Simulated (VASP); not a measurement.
# NbAu2 (P6/mmm) in VASP: relaxation of the atoms with r2SCAN

Aim: the relaxation of the atoms of NbAu2 with r2SCAN.

Everything below comes from runs of VASP 6.6.1. Logs are shortened: lines on timing, memory, paths and dates and some standing lists are left out, and cuts for length are marked.

## (1) The cell of the first run

It takes space group P6/mmm (No. 191, hexagonal). Conventional cell: a = 4.566 Å, b = 4.566 Å, c = 2.689 Å, α = 90.00°, β = 90.00°, γ = 120.00°. Within 3.5 Å of Nb (site symmetry 6/mmm) lie 2 Nb at 2.69 Å and 12 Au at 2.96 Å. Au (site symmetry -6m2) has 5 Au at 2.64 to 2.69 Å and 6 Nb at 2.96 Å within 3.5 Å.

## (2) Relaxation of the atoms, r2SCAN

The input, POSCAR:

```
NbAu2
1.0
    4.5658503800      0.0000000000      0.0000000000
   -2.2829251900      3.9541424200      0.0000000000
    0.0000000000      0.0000000000      2.6892117600
Nb Au
1 2
Direct
    0.0000000000      0.0000000000      0.0000000000
    0.3333333300      0.6666666700      0.5000000000
    0.6666666700      0.3333333300      0.5000000000
```

The input, INCAR.step1:

```
PREC = Accurate ; ENCUT = 520
ISMEAR = -1 ; SIGMA = 0.1
LREAL = False ; LASPH = True
NELM = 80 ; GGA = PE
ALGO = Normal ; EDIFF = 1E-4
LWAVE = True ; LCHARG = False
```

The input, INCAR.step2:

```
PREC = Accurate ; ENCUT = 520
EDIFF = 1E-7 ; ISMEAR = -1
SIGMA = 0.1 ; LREAL = False
LASPH = True ; NELM = 80
ALGO = Normal ; ISIF = 2
LWAVE = False ; LCHARG = False
METAGGA = R2SCAN ; LMIXTAU = True
IBRION = 2 ; NSW = 50
EDIFFG = -0.01 ; ISTART = 1
```

The input, KPOINTS:

```
regular mesh
0
Gamma
  8 8 12
```

Potentials or basis: VASP PAW PBE potentials, release 64 (Nb_sv, Au).

The run is started by

```console
$ cat potpaw_PBE.64/Nb_sv/POTCAR potpaw_PBE.64/Au/POTCAR > POTCAR
$ cp INCAR.step1 INCAR
$ mpirun -np 1 vasp_std > vasp.out
$ cp INCAR.step2 INCAR
$ mpirun -np 1 vasp_std > vasp.out
```

OUTCAR:

```text
PREC = Accurate
   ENCUT = 520
   EDIFF = 1E-7
   ISMEAR = -1
   LREAL = False
   LASPH = True
   NELM = 80
   ISIF = 2
   METAGGA = R2SCAN
   IBRION = 2
   NSW = 50
   EDIFFG = -0.01
   ISTART = 1

 ion  position               nearest neighbor table
   1  0.000  0.000  0.000-   2 2.96   3 2.96   2 2.96   3 2.96   3 2.96   3 2.96   2 2.96   2 2.96
                             3 2.96   3 2.96   2 2.96   2 2.96
   2  0.333  0.667  0.500-   3 2.64   3 2.64   3 2.64   1 2.96   1 2.96   1 2.96   1 2.96   1 2.96
                             1 2.96
   3  0.667  0.333  0.500-   2 2.64   2 2.64   2 2.64   1 2.96   1 2.96   1 2.96   1 2.96   1 2.96
                             1 2.96

  LATTYP: Found a hexagonal cell.
 ALAT       =     4.5658503800
 C/A-ratio  =     0.5889837678

  Lattice vectors:

 A1 = (   4.5658503800,   0.0000000000,   0.0000000000)
 A2 = (  -2.2829251900,   3.9541424200,   0.0000000000)
 A3 = (   0.0000000000,   0.0000000000,   2.6892117600)

Analysis of symmetry for initial positions (statically):
=====================================================================
 Subroutine PRICEL returns:
 Original cell was already a primitive cell.

 Routine SETGRP: Setting up the symmetry group for a
 hexagonal supercell.

 Subroutine GETGRP returns: Found 24 space group operations
 (whereof 24 operations were pure point group operations)
 out of a pool of 24 trial point group operations.

The static configuration has the point symmetry D_6h.

Analysis of symmetry for dynamics (positions and initial velocities):
=====================================================================
 Subroutine PRICEL returns:
 Original cell was already a primitive cell.

 Routine SETGRP: Setting up the symmetry group for a
 hexagonal supercell.

 Subroutine GETGRP returns: Found 24 space group operations
 (whereof 24 operations were pure point group operations)
 out of a pool of 24 trial point group operations.

The dynamic configuration has the point symmetry D_6h.

 Subroutine INISYM returns: Found 24 space group operations
 (whereof 24 operations are pure point group operations),
 and found     1 'primitive' translations

----------------------------------------------------------------------------------------

                                     Primitive cell

  volume of cell :      48.5511

  direct lattice vectors                    reciprocal lattice vectors
     4.565850380  0.000000000  0.000000000     0.219017251  0.126449669  0.000000000
    -2.282925190  3.954142420  0.000000000     0.000000000  0.252899338  0.000000000
     0.000000000  0.000000000  2.689211760     0.000000000  0.000000000  0.371856175

  length of vectors
     4.565850380  4.565850381  2.689211760     0.252899338  0.252899338  0.371856175

  position of ions in fractional coordinates (direct lattice)
     0.000000000  0.000000000  0.000000000
     0.333333330  0.666666670  0.500000000
     0.666666670  0.333333330  0.500000000

  ion indices of the primitive-cell ions
   primitive index   ion index
                 1           1
                 2           2
                 3           3

----------------------------------------------------------------------------------------

 KPOINTS: regular mesh

Automatic generation of k-mesh.
 Grid dimensions read from file:
 generate k-points for:    8    8   12

 Generating k-lattice:

  Cartesian coordinates                     Fractional coordinates (reciprocal lattice)
     0.027377156  0.015806209  0.000000000     0.125000000  0.000000000  0.000000000
     0.000000000  0.031612417  0.000000000     0.000000000  0.125000000  0.000000000
     0.000000000  0.000000000  0.030988015     0.000000000  0.000000000  0.083333333

  Length of vectors
     0.031612417  0.031612417  0.030988015

  Shift w.r.t. Gamma in fractional coordinates (k-lattice)
     0.000000000  0.000000000  0.000000000

 Subroutine IBZKPT returns following result:
 ===========================================

 Found     70 irreducible k-points:

 Following reciprocal coordinates:
            Coordinates               Weight
  0.000000  0.000000  0.000000      1.000000
  0.125000  0.000000  0.000000      6.000000
  0.250000  0.000000  0.000000      6.000000
  0.375000  0.000000  0.000000      6.000000
  0.500000  0.000000  0.000000      3.000000
  0.125000  0.125000  0.000000      6.000000
[... 16 lines left out ...]
  0.250000  0.000000  0.166667     12.000000
  0.375000  0.000000  0.166667     12.000000
 [... further k-points ...]
   k-points           NKPTS =     70   k-points in BZ     NKDIM =     70   number of bands    NBANDS=     21
   number of dos      NEDOS =    301   number of ions     NIONS =      3
   total plane-waves  NPLWV =  25920
   dimension x,y,z NGX =    36 NGY =   36 NGZ =   20
   dimension x,y,z NGXF=    72 NGYF=   72 NGZF=   40
   ions per type =               1   2
   NGX,Y,Z   is equivalent  to a cutoff of  13.11, 13.11, 12.36 a.u.
   NGXF,Y,Z  is equivalent  to a cutoff of  26.22, 26.22, 24.73 a.u.
 SYSTEM =  unknown system
   PREC   = accura    normal or accurate (medium, high low for compatibility)
   ISTART =      1    job   : 0-new  1-cont  2-samecut
   ICHARG =      0    charge: 1-file 2-atom 10-const
   ISPIN  =      1    spin polarized calculation?
   LNONCOLLINEAR =      F non collinear calculations
   LSORBIT =      F    spin-orbit coupling
   LASPH  =      T    aspherical Exc in radial PAW
   ENCUT  =  520.0 eV  38.22 Ry    6.18 a.u.   8.49  8.49  5.00*2*pi/ulx,y,z
   NELM   =     80;   NELMIN=  2; NELMDL=  0     # of ELM steps
   EDIFF  = 0.1E-06   stopping-criterion for ELM
   LREAL  =      F    real-space projection
   EDIFFG = -.1E-01   stopping-criterion for IOM
   NSW    =     50    number of steps for IOM
   IBRION =      2    ionic relax: 0-MD 1-quasi-New 2-CG
   NFREE  =      1    steps in history (QN), initial steepest desc. (CG)
   ISIF   =      2    stress and relaxation
   ISYM   =      2    0-nonsym 1-usesym 2-fastsym
   POTIM  = 0.5000    time-step for ionic-motion
   TEBEG  =    0.0;   TEEND  =   0.0 temperature during run
   PSTRESS=    0.0 pullay stress
   NELECT =      35.0000    total number of electrons
   NUPDOWN=      -1.0000    fix difference up-down
   EMIN   =  10.00;   EMAX   =-10.00  energy-range for DOS
   EFERMI =   0.00;   METHOD = LEGACY
   ISMEAR =    -1;   SIGMA  =   0.10  broadening in eV -4-tet -1-fermi 0-gaus
   EFERMI_NEDOS =   21; number of points for ismear=-14 and -15
   IALGO  =     38    algorithm
   IMIX   =      4    mixing-type and parameters
     AMIX     =   0.40;   BMIX     =  1.00
     AMIX_MAG =   1.60;   BMIX_MAG =  1.00
  volume/ion in A,a.u.               =      16.18       109.21
  Fermi-wavevector in a.u.,A,eV,Ry     =   1.467905  2.773938 29.317073  2.154744
  Thomas-Fermi vector in A             =   2.583466
   LORBIT       =      0    0 simple, 1 ext, 2 COOP (PROOUT), +10 PAW based schemes
   METAGGA = R2SCAN    functional components
   LHFCALC =     F    Hartree Fock is set to
   AEXX    =    0.0000 exact exchange contribution
   IVDW    =     0    specifies the selected vdW correction
   LEPSILON=     F    determine dielectric tensor
   LRPA    =     F    only Hartree local field effects (RPA)
 conjugate gradient relaxation of ions
 non-spin polarized calculation
  energy-cutoff  :      520.00
  volume of cell :       48.55
 maximum number of plane-waves:      1342
 NGX is ok and might be reduce to    36
   NGX = 17   NGY = 17   NGZ = 11

 number of electron      35.0000003 magnetization

 Free energy of the ion-electron system (eV)
  ---------------------------------------------------
  ext. energy  EPLUGINS =         0.00000000
  ---------------------------------------------------
  free energy    TOTEN  =      -126.40380887 eV

  energy without entropy =     -126.36789778  energy(sigma->0) =     -126.38585332

 E-fermi :  11.9435     XC(G=0): -14.1810

 val. band max:       11.9234045215   @ k =   0.1250   0.0000   0.2500
 cond. band min:      11.9706550493   @ k =   0.1250   0.1250   0.2500
 fundamental gap:      0.0472505278
 Fermi energy:        11.9435027384

 k-point     1 :       0.0000    0.0000    0.0000
  band No.  band energies     occupation
      1     -45.5901      2.00000
      2     -21.0234      2.00000
      3     -21.0234      2.00000
      4     -19.9238      2.00000
      5       1.2952      2.00000
      6       3.7832      2.00000
[... 13 lines left out ...]
     20      15.0161      0.00000
     21      15.0161      0.00000

 k-point     2 :       0.1250    0.0000    0.0000
  band No.  band energies     occupation
      1     -45.5900      2.00000
      2     -21.0258      2.00000
      3     -21.0233      2.00000
      4     -19.9239      2.00000
      5       1.4986      2.00000
      6       3.8478      2.00000
[... 13 lines left out ...]
     20      15.0269      0.00000
     21      15.4493      0.00000

 k-point     3 :       0.2500    0.0000    0.0000
  band No.  band energies     occupation
      1     -45.5896      2.00000
      2     -21.0315      2.00000
      3     -21.0231      2.00000
      4     -19.9242      2.00000
      5       2.0566      2.00000
      6       4.0353      2.00000
[... 13 lines left out ...]
     20      14.7593      0.00000
     21      15.0533      0.00000
[... 457 lines left out ...]
 k-point    23 :       0.2500    0.0000    0.1667
  band No.  band energies     occupation
      1     -45.5363      2.00000
      2     -20.9807      2.00000
      3     -20.9742      2.00000
      4     -20.3497      2.00000
      5       2.7597      2.00000
      6       4.4847      2.00000
[... 13 lines left out ...]
     20      13.5742      0.00000
     21      15.4215      0.00000

 k-point    24 :       0.3750    0.0000    0.1667
  band No.  band energies     occupation
      1     -45.5361      2.00000
      2     -20.9852      2.00000
      3     -20.9744      2.00000
      4     -20.3492      2.00000
      5       3.4522      2.00000
      6       4.1669      2.00000
[... 13 lines left out ...]
     20      13.1925      0.00001
     21      14.2806      0.00000

 [... further k-points ...]

------------------------ aborting loop because EDIFF is reached ----------------------------------------

  FORCE on cell =-STRESS in cart. coord.  units (eV):
  Direction    XX          YY          ZZ          XY          YZ          ZX
  --------------------------------------------------------------------------------------
  -------------------------------------------------------------------------------------
  Total        4.3000503      4.3000503      4.3557479      0.0000000     -0.0000000      0.0000000
  in kB      141.9008929    141.9008930    143.7389051      0.0000000     -0.0000000      0.0000000
  external PRESSURE =     142.5135637 kB  Pullay stress =       0.0000000 kB

 VOLUME and BASIS-vectors are now :
 -----------------------------------------------------------------------------
  energy-cutoff  :      520.00
  volume of cell :       48.55
      direct lattice vectors                 reciprocal lattice vectors
     4.565850380  0.000000000  0.000000000     0.219017251  0.126449669  0.000000000
    -2.282925190  3.954142420  0.000000000     0.000000000  0.252899338  0.000000000
     0.000000000  0.000000000  2.689211760     0.000000000  0.000000000  0.371856175

 POSITION                                       TOTAL-FORCE (eV/Angst)
 -----------------------------------------------------------------------------------
      0.00000      0.00000      0.00000         0.000000      0.000000      0.000000
     -0.00000      2.63609      1.34461        -0.000000      0.000000      0.000000
      2.28293      1.31805      1.34461         0.000000     -0.000000      0.000000
 -----------------------------------------------------------------------------------
    total drift:                               -0.000000      0.000000      0.000000

  FREE ENERGIE OF THE ION-ELECTRON SYSTEM (eV)
  ---------------------------------------------------
  free  energy   TOTEN  =      -126.4038088660 eV

  energy  without entropy=     -126.3678977821  energy(sigma->0) =     -126.38585332

 reached required accuracy - stopping structural energy minimisation
```

Wall time 2 min (1 thread of Intel Xeon 6975P-C (Granite Rapids), shared host); peak memory 0.22 GiB.

Results:

```yaml
Free_energy: -126.4038 eV
Pressure_after_relaxing: 14.3 GPa
Band_gap_on_the_k_mesh: zero (an odd number of electrons rules out a gap without spin polarisation)
```

Stress tensor (GPa, compression positive):
```
14.19  0.00  0.00
 0.00 14.19  0.00
 0.00  0.00 14.37
```

Final structure:
```
Nb Au
1.0
     4.56585    0.00000    0.00000
    -2.28293    3.95414    0.00000
     0.00000    0.00000    2.68921
Nb Au
1 2
Direct
  0.00000 0.00000 0.00000
  0.33333 0.66667 0.50000
  0.66667 0.33333 0.50000
```

Caveat: the PAW data sets were made with another functional, which shifts forces and pressure a little; spin-orbit coupling is left out, which moves the levels of the heavy elements.

The gap in the log of VASP goes by the Fermi energy; the results here count the filled bands.